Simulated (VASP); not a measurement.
# Which magnetic order does FeBiO3 take?, part 4 of 4

Is FeBiO3 a ferromagnet or an antiferromagnet at this level? The start is a cell from a database of measured crystal structures.

VASP 6.6.1, plane waves and PAW; the level of theory is named at each step.

Still holding for the runs below: The magnetic state follows from one typed start and may not be the lowest.

So far, largest spin moment in the PAW sphere (μB): step 2 (magnetic order, 10 atoms, start order ferro, PBE, DFT+U, from parallel moments) 4.35; step 3 (magnetic order, 20 atoms, start order antiferro q=(0,1/2,1/2)) 4.24; step 4 (magnetic order, 20 atoms, start order antiferro q=(0,0,1/2)) 4.26; step 5 (magnetic order, 20 atoms, start order antiferro q=(1/2,1/2,1/2)) 4.26.

**6. Magnetic order, 10 atoms, start order antiferro**

Level of this step: PBE, DFT+U (Fe d 4.5 eV), spin-polarised, from moments of both signs; plane waves and PAW (Fe, Bi_d, O) (VASP).

System of this step: FeBiO3. The structure is trigonal, space group R3c (No. 161). The conventional cell has a = 5.588 Å, b = 5.588 Å, c = 13.867 Å, α = 90.00°, β = 90.00°, γ = 120.00°. Nearest to Fe lie 6 O at 1.94 to 2.12 Å. Bi has 6 O at 2.31 to 2.52 Å nearest. O has 2 Fe at 1.94 to 2.12 Å and 2 Bi at 2.31 to 2.52 Å nearest. Farther neighbours and most contacts between anions are not listed.

File INCAR:

```
SYSTEM = FeBiO3
PREC = Normal
ENCUT = 480
EDIFF = 1E-06
NELM = 150
ISMEAR = -1
SIGMA = 0.05
LREAL = .FALSE.
ALGO = Normal
GGA = PE
NBANDS = 51
ISPIN = 2
MAGMOM = 4 -4 0 0 0 0 0 0 0 0
LDAU = .TRUE.
LDAUTYPE = 2
LDAUL = 2 -1 -1
LDAUU = 4.5 0 0
LDAUJ = 0 0 0
LDAUPRINT = 1
LASPH = .TRUE.
LMAXMIX = 4
LORBIT = 11
LWAVE = .FALSE.
LCHARG = .FALSE.
KPAR = 4
AMIX = 0.2
BMIX = 1E-04
AMIX_MAG = 0.8
BMIX_MAG = 1E-04
```

File POSCAR:

```
FeBiO3
1.0
    2.7938000000      1.6130011821      4.6223333333
   -2.7938000000      1.6130011821      4.6223333333
    0.0000000000     -3.2260023641      4.6223333333
Fe Bi O
2 2 6
Direct
    0.2212000000      0.2212000000      0.2212000000
    0.7212000000      0.7212000000      0.7212000000
    0.0000000000      0.0000000000      0.0000000000
    0.5000000000      0.5000000000      0.5000000000
    0.3973000000      0.5233000000      0.9423000000
    0.9423000000      0.3973000000      0.5233000000
    0.5233000000      0.9423000000      0.3973000000
    0.4423000000      0.0233000000      0.8973000000
    0.0233000000      0.8973000000      0.4423000000
    0.8973000000      0.4423000000      0.0233000000
```

File KPOINTS:

```
Automatic mesh
0
Gamma
8 8 8
0 0 0
```

The projector-augmented-wave data sets are Fe, Bi_d and O (PBE family, release 64).

Run with:

```sh
> mpirun -np 4 vasp_std
```

The program printed:

```text
[... set-up lines as in an earlier step ...]
 entering main loop
       N       E                     dE             d eps       ncg     rms          rms(c)
DAV:   1     0.111077891377E+04    0.11108E+04   -0.37279E+04 13260   0.189E+03
DAV:   2     0.137487583200E+03   -0.97329E+03   -0.91663E+03 13758   0.543E+02
DAV:   3    -0.626593419121E+02   -0.20015E+03   -0.18809E+03 15891   0.248E+02
DAV:   4    -0.791753342202E+02   -0.16516E+02   -0.16286E+02 15865   0.743E+01
[...]
DAV:  18    -0.626037461909E+02    0.59891E-04   -0.97065E-05 18452   0.185E-01    0.372E-02
DAV:  19    -0.626037412948E+02    0.48961E-05   -0.39217E-05 17488   0.694E-02    0.171E-02
DAV:  20    -0.626037405226E+02    0.77217E-06   -0.93176E-06 13703   0.381E-02
   1 F= -.62603741E+02 E0= -.62603741E+02  d E =-.674288E-10  mag=     0.0000
```

It took 1.7 min on 4 MPI ranks of Intel Xeon 6975P-C (Granite Rapids), shared host; peak memory 2.2 GiB.

Parts of OUTCAR (step 6):

```text
  Total        1.8202368      1.8202368      2.9050900      0.0000000      0.0000000      0.0000000
  in kB       23.3343632     23.3343632     37.2415433      0.0000000      0.0000000      0.0000000
  external PRESSURE =      27.9700899 kB  Pullay stress =       0.0000000 kB

 POSITION                                       TOTAL-FORCE (eV/Angst)
 -----------------------------------------------------------------------------------
      0.00000      0.00000      3.06738        -0.000000     -0.000000     -0.189960
      0.00000      0.00000     10.00088        -0.000000     -0.000000     -0.189960
      0.00000      0.00000      0.00000        -0.000000     -0.000000     -0.100489
      0.00000      0.00000      6.93350        -0.000000     -0.000000     -0.100489
     -0.35202     -1.55493      8.61094        -0.127170      0.375839      0.096816
      1.52262      0.47261      8.61094        -0.261901     -0.298052      0.096816
     -1.17060      1.08232      8.61094         0.389071     -0.077787      0.096816
      1.17060     -2.14368      6.29978        -0.389071     -0.077787      0.096816
     -2.44178      0.05807      6.29978         0.127170      0.375839      0.096816
      1.27118      2.08561      6.29978         0.261901     -0.298052      0.096816
 -----------------------------------------------------------------------------------
    total drift:                               -0.000000      0.000005      0.002482

  FREE ENERGIE OF THE ION-ELECTRON SYSTEM (eV)
  ---------------------------------------------------
  free  energy   TOTEN  =       -62.6037405226 eV

  energy  without entropy=      -62.6037405226  energy(sigma->0) =      -62.60374052

 magnetization (x)
# of ion       s       p       d       tot
------------------------------------------
    1        0.010   0.015   4.172   4.197
    2       -0.010  -0.015  -4.172  -4.197
    3        0.001  -0.005   0.000  -0.004
    4       -0.001   0.005  -0.000   0.004
    5        0.001   0.044   0.000   0.045
    6        0.001   0.044   0.000   0.045
    7        0.001   0.044   0.000   0.045
    8       -0.001  -0.044   0.000  -0.045
    9       -0.001  -0.044   0.000  -0.045
   10       -0.001  -0.044   0.000  -0.045
--------------------------------------------------
tot          0.000   0.000   0.000   0.000

[... 2 parts as in an earlier step ...]

[... 1 further part left out ...]
[key lines of the parts left out:]
E-fermi :   6.5798
```

Spin moment in the PAW sphere by atom:

| atom | spin moment in the PAW sphere (μB) |
| --- | --- |
| Fe1 | 4.20 |
| Fe2 | -4.20 |
| Bi3 | 0.00 |
| Bi4 | 0.00 |
| O5 | 0.04 |
| O6 | 0.04 |
| O7 | 0.04 |
| O8 | -0.04 |
| O9 | -0.04 |
| O10 | -0.04 |

The largest moment at the end is 4.20 μB, and the moments of the cell sum to 0.00 μB.

**7. Summary**

This step: collinear magnetic orders, PBE, DFT+U (Fe d 4.5 eV); plane waves and PAW (VASP 6.6.1).

No new run; the numbers come from the runs before.

Numbers from this step:

| Property | Result |
| --- | --- |
| mean moment in the lowest run | 4.197 μB |

Orders, by row:

| order | signs | energy above the lowest (meV/magnetic atom) | total moment (μB) | mean moment on carriers (μB) | gap on the mesh (eV) | signs at the end, of the atoms given a moment |
| --- | --- | --- | --- | --- | --- | --- |
| ferro | ++ | 218.2 | 10 | 4.348 | 1.523 | ++ |
| antiferro q=(0,1/2,1/2) | +-+- | 58.63 | 0 | 4.24 | 2.234 | +-+- |
| antiferro q=(0,0,1/2) | +-+- | 92.97 | 4.00e-7 | 4.263 | 2.226 | +-+- |
| antiferro q=(1/2,1/2,1/2) | +-+- | 95.82 | 0 | 4.264 | 2.225 | +-+- |
| antiferro | +- | 0 | 0 | 4.197 | 2.426 | +- |

**8. What came out**

```json
{"lowest order": "antiferro", "mean moment in the lowest run": "4.20 μB"}
```

The lowest run started as antiferro and holds 4.20 μB on average over the atoms that were given a moment; the next state, from antiferro q=(0,1/2,1/2), lies 58.6 meV a magnetic atom higher. It ends with the signs +- and a net moment of 0.00 μB a cell: opposed moments that cancel. The cell was not relaxed for each state; their pressures run from 2.8 to 4.0 GPa, which can move the order. Only these collinear orders were tried, and their comparison leaves spin-orbit coupling out.

[Lines on the potential files, build, host, timing and source positions are cut from VASP's logs without a mark.]

[Logs are printed without paths, hosts, clocks, repeated set-up lines and the standing remarks that a program may print on its own settings, such as how far it seeks lower states.]

[Hosts, paths, dates, database ids (printed as entryN), source tags and the programs' standing remarks are cut or masked in the printed files.]

[Runs that stopped without an error message from VASP are left out.]

[In band tables of VASP the shares of atoms and orbitals are scaled to a sum of 1 inside the atoms' spheres.]
